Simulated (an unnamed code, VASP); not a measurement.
# MoSe2 in two plane-wave programs, part 2 of 2

Wanted: the spread between two codes on one cell, functional and k mesh. The cell is taken from a series of runs on this material, whose earlier steps may have relaxed, scaled, displaced or heated it; both programs get it as it stands.

VASP 6.6.1 and the unnamed code.

So far: The starting structure; the unnamed code: zone-centre phonons, PBE with D3(BJ).

**3. VASP: zone-centre phonons, PBE with D3(BJ)**

Level of this step: PBE with D3(BJ), no spin polarisation; plane waves and PAW (Se, Mo_sv) (VASP).

The same cell, functional and mesh now go to VASP, with its own data sets.

Lines of VASP's logs that name or quote its potential files are left out.

INCAR reads:

```
SYSTEM = MoSe2
PREC = Accurate
ENCUT = 500
EDIFF = 1E-08
NELM = 120
ISMEAR = 0
SIGMA = 0.01
LREAL = .FALSE.
ALGO = Normal
GGA = PE
IVDW = 12
NBANDS = 32
LASPH = .TRUE.
LORBIT = 11
LWAVE = .FALSE.
LCHARG = .FALSE.
ISIF = 2
IBRION = 6
NFREE = 2
POTIM = 0.015
NSW = 1
GGA_COMPAT = .FALSE.
EFERMI = MIDGAP
KPAR = 2
```

POSCAR reads:

```
MoSe2
1.0
    3.2171986826      0.0000000000      0.0000000000
   -1.6085993413      2.7861757882      0.0000000000
    0.0000000000      0.0000000000     12.1510753006
Se Mo
4 2
Direct
    0.3333333333      0.6666666667      0.6117583279
    0.6666666667      0.3333333333      0.1117583279
    0.3333333333      0.6666666667      0.8882416721
    0.6666666667      0.3333333333      0.3882416721
    0.3333333333      0.6666666667      0.2500000000
    0.6666666667      0.3333333333      0.7500000000
```

KPOINTS reads:

```
Automatic mesh
0
Gamma
12 12 3
0 0 0
```

PAW data sets: Se and Mo_sv (PBE family, release 64).

Launch:

```
$ mpirun -np 2 vasp_std
```

Numbers of over 12 decimals in the logs are rounded to 6 here.

Log:

```text
[banner, memory and clock lines left out]
running    2 mpi-ranks, on    1 nodes
 distrk:  each k-point on    1 cores,    2 groups
 distr:  one band on    1 cores,    1 groups

 POSCAR found type information on POSCAR SeMo
 POSCAR found :  2 types and       6 ions
 LDA part: xc-table for (Slater+PW92), standard interpolation
 POSCAR, INCAR and KPOINTS ok, starting setup
 FFT: planning ... GRIDC
 FFT: planning ... GRID_SOFT
 FFT: planning ... GRID
 WAVECAR not read
 entering main loop
       N       E                     dE             d eps       ncg     rms          rms(c)
DAV:   1     0.437675519322E+03    0.43768E+03   -0.28779E+04  2720   0.149E+03
DAV:   2    -0.168802871080E+02   -0.45456E+03   -0.44286E+03  2960   0.380E+02
DAV:   3    -0.407663111424E+02   -0.23886E+02   -0.23647E+02  3136   0.745E+01
DAV:   4    -0.411548685460E+02   -0.38856E+00   -0.38784E+00  2920   0.936E+00
DAV:   5    -0.411620171897E+02   -0.71486E-02   -0.71430E-02  3104   0.114E+00    0.270E+01
DAV:   6    -0.399897525929E+02    0.11723E+01   -0.11404E+01  2640   0.185E+01    0.799E+00
DAV:   7    -0.397602528132E+02    0.22950E+00   -0.78088E+00  2640   0.131E+01    0.704E+00
DAV:   8    -0.393904146198E+02    0.36984E+00   -0.14376E+00  2944   0.638E+00    0.186E+00
DAV:   9    -0.393977154320E+02   -0.73008E-02   -0.12624E-01  3032   0.174E+00    0.107E+00
DAV:  10    -0.393924822774E+02    0.52332E-02   -0.27953E-02  2952   0.994E-01    0.135E-01
DAV:  11    -0.393926796084E+02   -0.19733E-03   -0.10562E-03  3040   0.171E-01    0.463E-02
DAV:  12    -0.393926712318E+02    0.83766E-05   -0.16488E-04  3024   0.745E-02    0.187E-02
DAV:  13    -0.393926827912E+02   -0.11559E-04   -0.27643E-05  2920   0.276E-02    0.137E-02
DAV:  14    -0.393926827263E+02    0.64896E-07   -0.74125E-06  3080   0.141E-02    0.286E-03
DAV:  15    -0.393926826329E+02    0.93395E-07   -0.27255E-07  2800   0.254E-03    0.321E-03
DAV:  16    -0.393926826384E+02   -0.54761E-08   -0.15312E-07  3168   0.205E-03    0.115E-04
DAV:  17    -0.393926826308E+02    0.76670E-08   -0.39977E-09  1896   0.320E-04
   1 F= -.42525218E+02 E0= -.42525218E+02  d E =0.000000E+00
[... from here on, the cycles between the ionic steps are left out ...]
   2 F= -.42524199E+02 E0= -.42524199E+02  d E =0.000000E+00
   3 F= -.42524199E+02 E0= -.42524199E+02  d E =0.000000E+00
   4 F= -.42522705E+02 E0= -.42522705E+02  d E =0.000000E+00
   5 F= -.42523958E+02 E0= -.42523958E+02  d E =0.000000E+00
   6 F= -.42523114E+02 E0= -.42523114E+02  d E =0.000000E+00
   7 F= -.42523114E+02 E0= -.42523114E+02  d E =0.000000E+00
   8 F= -.42522018E+02 E0= -.42522018E+02  d E =0.000000E+00
 Finite differences progress:
  Degree of freedom:   4/  4
  Displacement:        1/  2
  Total:               7/  8
 bond charge predicted
       N       E                     dE             d eps       ncg     rms          rms(c)
DAV:   1    -0.393761466759E+02    0.13329E-01   -0.54888E+00  3200   0.160E+01    0.333E-01
DAV:   2    -0.393897286371E+02   -0.13582E-01   -0.14385E-01  3816   0.240E+00    0.130E-01
DAV:   3    -0.393894621261E+02    0.26651E-03   -0.18821E-03  3976   0.264E-01    0.714E-02
DAV:   4    -0.393894711443E+02   -0.90182E-05   -0.64801E-04  3944   0.130E-01    0.394E-02
DAV:   5    -0.393894735123E+02   -0.23680E-05   -0.84584E-05  4208   0.516E-02    0.243E-02
DAV:   6    -0.393894754110E+02   -0.18988E-05   -0.13206E-05  4144   0.231E-02    0.112E-02
DAV:   7    -0.393894756385E+02   -0.22751E-06   -0.29267E-06  4192   0.103E-02    0.344E-03
DAV:   8    -0.393894756086E+02    0.29990E-07   -0.10311E-06  3944   0.612E-03    0.122E-03
DAV:   9    -0.393894755961E+02    0.12453E-07   -0.11359E-07  4128   0.188E-03    0.720E-04
DAV:  10    -0.393894755981E+02   -0.19509E-08   -0.94927E-09  2152   0.592E-04
   9 F= -.42522018E+02 E0= -.42522018E+02  d E =0.000000E+00
 Finite differences progress:
  Degree of freedom:   4/  4
  Displacement:        2/  2
  Total:               8/  8
```

From OUTCAR (step 3):

```text
ion  position               nearest neighbor table
   1  0.333  0.667  0.612-   6 2.50   6 2.50   6 2.50
   2  0.667  0.333  0.112-   5 2.50   5 2.50   5 2.50
   3  0.333  0.667  0.888-   6 2.50   6 2.50   6 2.50
   4  0.667  0.333  0.388-   5 2.50   5 2.50   5 2.50
   5  0.333  0.667  0.250-   2 2.50   4 2.50   2 2.50   4 2.50   2 2.50   4 2.50
   6  0.667  0.333  0.750-   1 2.50   3 2.50   1 2.50   3 2.50   1 2.50   3 2.50

  LATTYP: Found a hexagonal cell.
 ALAT       =     3.2171986826
 C/A-ratio  =     3.7769116860

 Subroutine GETGRP returns: Found 24 space group operations
 (whereof 12 operations were pure point group operations)

The static configuration has the point symmetry D_3d.
 The point group associated with its full space group is D_6h.

 Found     38 irreducible k-points:

   k-points           NKPTS =     38   k-points in BZ     NKDIM =     38   number of bands    NBANDS=     32

   dimension x,y,z NGX =    24 NGY =   24 NGZ =   90
   dimension x,y,z NGXF=    48 NGYF=   48 NGZF=  180

   ENCUT  =  500.0 eV  36.75 Ry    6.06 a.u.   5.87  5.87 22.15*2*pi/ulx,y,z

   NELECT =      52.0000    total number of electrons

 k-points in reciprocal lattice and weights: Automatic mesh
   0.00000000  0.00000000  0.00000000       0.002
   0.08333333  0.00000000  0.00000000       0.014
   0.16666667  0.00000000  0.00000000       0.014
   0.25000000  0.00000000  0.00000000       0.014
   0.33333333  0.00000000  0.00000000       0.014
   0.41666667  0.00000000  0.00000000       0.014
   0.50000000  0.00000000  0.00000000       0.007
   0.08333333  0.08333333  0.00000000       0.014
   0.16666667  0.08333333  0.00000000       0.028
[...]
0.33333333  0.25000000  0.33333333       0.056
   0.33333333  0.33333333  0.33333333       0.009

 Edisp (eV)   -3.13254

 average (electrostatic) potential at core
       1 -50.8379       2 -50.8366       3 -50.8327       4 -50.8346       5 -74.1049
       6 -74.1049

 E-fermi :   8.1596

 k-point     1 :       0.0000    0.0000    0.0000
  band No.  band energies     occupation
    ...
     22       6.3428      2.00000
     23       6.3685      2.00000
     24       6.3685      2.00000
     25       7.5355      2.00000
     26       7.9204      2.00000
     27      10.3100      0.00000
     28      10.3100      0.00000
     29      10.3838      0.00000
     30      10.3838      0.00000
     31      10.4813      0.00000
    ...

 k-point     2 :       0.0833    0.0000    0.0000
  band No.  band energies     occupation
    ...
     22       6.2024      2.00000
     23       6.3383      2.00000
     24       6.3875      2.00000
     25       7.5428      2.00000
     26       7.6781      2.00000
     27      10.1329      0.00000
     28      10.1771      0.00000
     29      10.1883      0.00000
     30      10.2074      0.00000
     31      10.3759      0.00000
    ...

 k-point     3 :       0.1667    0.0000    0.0000
  band No.  band energies     occupation
    ...
     22       5.8153      2.00000
     23       6.1039      2.00000
     24       6.4476      2.00000
     25       7.0127      2.00000
     26       7.1272      2.00000
     27       9.4156      0.00000
     28       9.7910      0.00000
     29       9.8092      0.00000
     30      10.0368      0.00000
     31      10.3557      0.00000
    ...

  FREE ENERGIE OF THE ION-ELECTRON SYSTEM (eV)
  ---------------------------------------------------
  free  energy   TOTEN  =       -42.5220176235 eV

  energy  without entropy=      -42.5220176235  energy(sigma->0) =      -42.52201762

 Eigenvectors and eigenvalues of the dynamical matrix
 ----------------------------------------------------

   1 f  =   10.871894 THz    68.310122 2PiTHz  362.647336 cm-1    44.962519 meV
             X         Y         Z           dx          dy          dz
     -0.000000  1.857451  7.433522    -0.000000   -0.000000   -0.313856
      1.608599  0.928725  1.357984    -0.000000   -0.000000    0.313856
     -0.000000  1.857451 10.793091    -0.000000   -0.000000   -0.313856
      1.608599  0.928725  4.717554    -0.000000   -0.000000    0.313856
     -0.000000  1.857451  3.037769     0.000000    0.000000   -0.550444
      1.608599  0.928725  9.113306     0.000000    0.000000    0.550444

   2 f  =   10.681631 THz    67.114670 2PiTHz  356.300874 cm-1    44.175658 meV
             X         Y         Z           dx          dy          dz
     -0.000000  1.857451  7.433522    -0.000000    0.000000    0.307385
      1.608599  0.928725  1.357984    -0.000000    0.000000    0.307385
     -0.000000  1.857451 10.793091    -0.000000    0.000000    0.307385
      1.608599  0.928725  4.717554    -0.000000    0.000000    0.307385
     -0.000000  1.857451  3.037769     0.000000   -0.000000   -0.557700
      1.608599  0.928725  9.113306     0.000000   -0.000000   -0.557700

   3 f  =    8.724804 THz    54.819561 2PiTHz  291.028140 cm-1    36.082874 meV
             X         Y         Z           dx          dy          dz
     -0.000000  1.857451  7.433522     0.000000    0.307420    0.000000
      1.608599  0.928725  1.357984     0.000000    0.307420   -0.000000
     -0.000000  1.857451 10.793091     0.000000    0.307420    0.000000
      1.608599  0.928725  4.717554     0.000000    0.307420    0.000000
     -0.000000  1.857451  3.037769    -0.000001   -0.557661   -0.000000
      1.608599  0.928725  9.113306    -0.000001   -0.557661    0.000000

   4 f  =    8.724804 THz    54.819561 2PiTHz  291.028140 cm-1    36.082874 meV
             X         Y         Z           dx          dy          dz
     -0.000000  1.857451  7.433522    -0.307420    0.000000    0.000000
      1.608599  0.928725  1.357984    -0.307420    0.000000    0.000000
     -0.000000  1.857451 10.793091    -0.307420    0.000000   -0.000000
      1.608599  0.928725  4.717554    -0.307420    0.000000   -0.000000
     -0.000000  1.857451  3.037769     0.557661   -0.000001    0.000000
      1.608599  0.928725  9.113306     0.557661   -0.000001    0.000000

   5 f  =    8.705579 THz    54.698764 2PiTHz  290.386846 cm-1    36.003364 meV
             X         Y         Z           dx          dy          dz
     -0.000000  1.857451  7.433522    -0.000001    0.306745   -0.000000
      1.608599  0.928725  1.357984     0.000001   -0.306745    0.000000
     -0.000000  1.857451 10.793091    -0.000001    0.306745    0.000000
      1.608599  0.928725  4.717554     0.000001   -0.306745   -0.000000
     -0.000000  1.857451  3.037769    -0.000002    0.558403   -0.000000
      1.608599  0.928725  9.113306     0.000002   -0.558403    0.000000

   6 f  =    8.705579 THz    54.698764 2PiTHz  290.386846 cm-1    36.003364 meV
             X         Y         Z           dx          dy          dz
     -0.000000  1.857451  7.433522    -0.306745   -0.000001    0.000000
      1.608599  0.928725  1.357984     0.306745    0.000001   -0.000000
     -0.000000  1.857451 10.793091    -0.306745   -0.000001   -0.000000
      1.608599  0.928725  4.717554     0.306745    0.000001    0.000000
     -0.000000  1.857451  3.037769    -0.558403   -0.000002   -0.000000
      1.608599  0.928725  9.113306     0.558403    0.000002   -0.000000

   7 f  =    7.769795 THz    48.819063 2PiTHz  259.172470 cm-1    32.133276 meV
             X         Y         Z           dx          dy          dz
     -0.000000  1.857451  7.433522    -0.000000   -0.000000   -0.500000
      1.608599  0.928725  1.357984     0.000000   -0.000000   -0.500000
     -0.000000  1.857451 10.793091    -0.000000   -0.000000    0.500000
      1.608599  0.928725  4.717554    -0.000000   -0.000000    0.500000
     -0.000000  1.857451  3.037769     0.000000    0.000000   -0.000000
      1.608599  0.928725  9.113306    -0.000000    0.000000   -0.000000

   8 f  =    7.345021 THz    46.150128 2PiTHz  245.003526 cm-1    30.376552 meV
             X         Y         Z           dx          dy          dz
     -0.000000  1.857451  7.433522     0.000000    0.000000   -0.500000
      1.608599  0.928725  1.357984    -0.000000    0.000000    0.500000
     -0.000000  1.857451 10.793091    -0.000000   -0.000000    0.500000
      1.608599  0.928725  4.717554    -0.000000    0.000000   -0.500000
     -0.000000  1.857451  3.037769    -0.000000   -0.000000    0.000000
      1.608599  0.928725  9.113306     0.000000    0.000000   -0.000000

   9 f  =    5.260087 THz    33.050103 2PiTHz  175.457623 cm-1    21.753963 meV
             X         Y         Z           dx          dy          dz
     -0.000000  1.857451  7.433522    -0.000002   -0.500000   -0.000000
      1.608599  0.928725  1.357984    -0.000002   -0.500000    0.000000
     -0.000000  1.857451 10.793091     0.000002    0.500000    0.000000
      1.608599  0.928725  4.717554     0.000002    0.500000   -0.000000
     -0.000000  1.857451  3.037769    -0.000000   -0.000000   -0.000000
      1.608599  0.928725  9.113306     0.000000   -0.000000   -0.000000

  10 f  =    5.260087 THz    33.050103 2PiTHz  175.457623 cm-1    21.753963 meV
             X         Y         Z           dx          dy          dz
     -0.000000  1.857451  7.433522    -0.500000    0.000002   -0.000000
      1.608599  0.928725  1.357984    -0.500000    0.000002    0.000000
     -0.000000  1.857451 10.793091     0.500000   -0.000002    0.000000
      1.608599  0.928725  4.717554     0.500000   -0.000002   -0.000000
     -0.000000  1.857451  3.037769     0.000000   -0.000000   -0.000000
      1.608599  0.928725  9.113306     0.000000   -0.000000   -0.000000

  11 f  =    5.102410 THz    32.059388 2PiTHz  170.198079 cm-1    21.101863 meV
             X         Y         Z           dx          dy          dz
     -0.000000  1.857451  7.433522    -0.000001   -0.500000   -0.000000
      1.608599  0.928725  1.357984     0.000001    0.500000    0.000000
     -0.000000  1.857451 10.793091     0.000001    0.500000    0.000000
      1.608599  0.928725  4.717554    -0.000001   -0.500000   -0.000000
     -0.000000  1.857451  3.037769    -0.000000   -0.000000   -0.000000
      1.608599  0.928725  9.113306     0.000000   -0.000000   -0.000000

  12 f  =    5.102410 THz    32.059388 2PiTHz  170.198079 cm-1    21.101863 meV
             X         Y         Z           dx          dy          dz
     -0.000000  1.857451  7.433522     0.500000   -0.000001    0.000000
      1.608599  0.928725  1.357984    -0.500000    0.000001   -0.000000
     -0.000000  1.857451 10.793091    -0.500000    0.000001   -0.000000
      1.608599  0.928725  4.717554     0.500000   -0.000001    0.000000
     -0.000000  1.857451  3.037769     0.000000    0.000000   -0.000000
      1.608599  0.928725  9.113306    -0.000000    0.000000   -0.000000

  13 f  =    2.450210 THz    15.395124 2PiTHz   81.730211 cm-1    10.133250 meV
             X         Y         Z           dx          dy          dz
     -0.000000  1.857451  7.433522     0.000000   -0.000000    0.389223
      1.608599  0.928725  1.357984    -0.000000    0.000000   -0.389223
     -0.000000  1.857451 10.793091     0.000000   -0.000000    0.389223
      1.608599  0.928725  4.717554    -0.000000    0.000000   -0.389223
     -0.000000  1.857451  3.037769    -0.000000    0.000000   -0.443859
      1.608599  0.928725  9.113306     0.000000   -0.000000    0.443859
    [... 42 further lines ...]
      1.608599  0.928725  4.717554     0.354172   -0.173364    0.000000
     -0.000000  1.857451  3.037769     0.390486   -0.191140    0.000000
      1.608599  0.928725  9.113306     0.390486   -0.191140    0.000000

 ELASTIC MODULI CONTR FROM IONIC RELAXATION (kBar)
 Direction    XX          YY          ZZ          XY          YZ          ZX
 --------------------------------------------------------------------------------
 XX        -415.6218   -201.2952   -756.9482      0.0000     -0.0000     -0.0000
 YY        -201.2952   -415.6218   -756.9482     -0.0000      0.0000      0.0000
 ZZ        -756.9482   -756.9482  -1857.5292      0.0000      0.0000     -0.0000
 XY           0.0000     -0.0000      0.0000   -107.1633      0.0000      0.0000
 YZ           0.0000     -0.0000      0.0000      0.0000  -1094.7278      0.0000
 ZX          -0.0000      0.0000     -0.0000      0.0000      0.0000  -1094.7259
 --------------------------------------------------------------------------------

 total charge
# of ion       s       p       d       tot
------------------------------------------
    1        1.484   2.345   0.075   3.903
    2        1.484   2.345   0.075   3.903
    3        1.484   2.345   0.075   3.903
    4        1.484   2.345   0.075   3.903
    5        2.282   6.200   4.012  12.494
    6        2.282   6.200   4.012  12.494
--------------------------------------------------
tot         10.501  21.778   8.323  40.602

[... 1 further part left out ...]
```

Levels, forces or a CONTCAR printed for this step are those of its last displaced cell, not of the structure at rest.

**4. Side by side**

Known differences besides the potentials themselves: fixed occupations in the unnamed code, narrow Gaussian smearing in VASP; the data sets hold 92 valence electrons in the unnamed code (on its PAW soft_1 files) and 52 in VASP; the cutoff is 420 eV in the unnamed code and 500 eV in VASP; the unnamed code takes the dispersion share of the force constants at frozen C6 weights, VASP differentiates the full forces; VASP uses finite displacements, the unnamed code perturbation theory. Total energies have different zeros and are not compared.

The two programs side by side:

```tsv
quantity	unnamed code	VASP	difference
optical mode 1 to 2 (cm⁻¹)	45.1	45.2	-0.1
optical mode 3 (cm⁻¹)	81.7	81.7	-0.09 %
optical mode 4 to 5 (cm⁻¹)	169.9	170.2	-0.19 %
optical mode 6 to 7 (cm⁻¹)	175.1	175.5	-0.18 %
optical mode 8 (cm⁻¹)	244.2	245.0	-0.34 %
optical mode 9 (cm⁻¹)	258.3	259.2	-0.33 %
optical mode 10 to 11 (cm⁻¹)	290.1	290.4	-0.11 %
optical mode 12 to 13 (cm⁻¹)	290.7	291.0	-0.11 %
optical mode 14 (cm⁻¹)	355.2	356.3	-0.32 %
optical mode 15 (cm⁻¹)	361.4	362.6	-0.33 %
```

Modes are paired by rising frequency, not by their patterns, so a pair may set unlike modes beside each other; they are those without the splitting of longitudinal modes.

**5. What came out**

| Quantity | Value |
| --- | --- |
| r.m.s. difference of the optical zone-centre modes, each program's sorted by frequency (zone-centre phonons, PBE with D3(BJ)) | 0.58 cm⁻¹ |

**Reading.** The r.m.s. difference of the optical zone-centre modes, each program's sorted by frequency is 0.58 cm⁻¹ (zone-centre phonons, PBE with D3(BJ)). The data sets hold unlike numbers of valence electrons (92 in the unnamed code and 52 in VASP), so part of the differences may come from the potentials. Such differences can come from data sets, numerical settings and the points named under the comparisons, not from the functional's error against experiment.

[Lines on the potential files, build, host, timing and source positions are cut from VASP's logs without a mark.]

[Logs are printed without paths, hosts, clocks, repeated set-up lines and the standing remarks that a program may print on its own settings, such as how far it seeks lower states.]

[Hosts, paths, dates, database ids (printed as entryN), source tags and the programs' standing remarks are cut or masked in the printed files.]

[VASP runs that did not converge can be left out without a line of their own.]
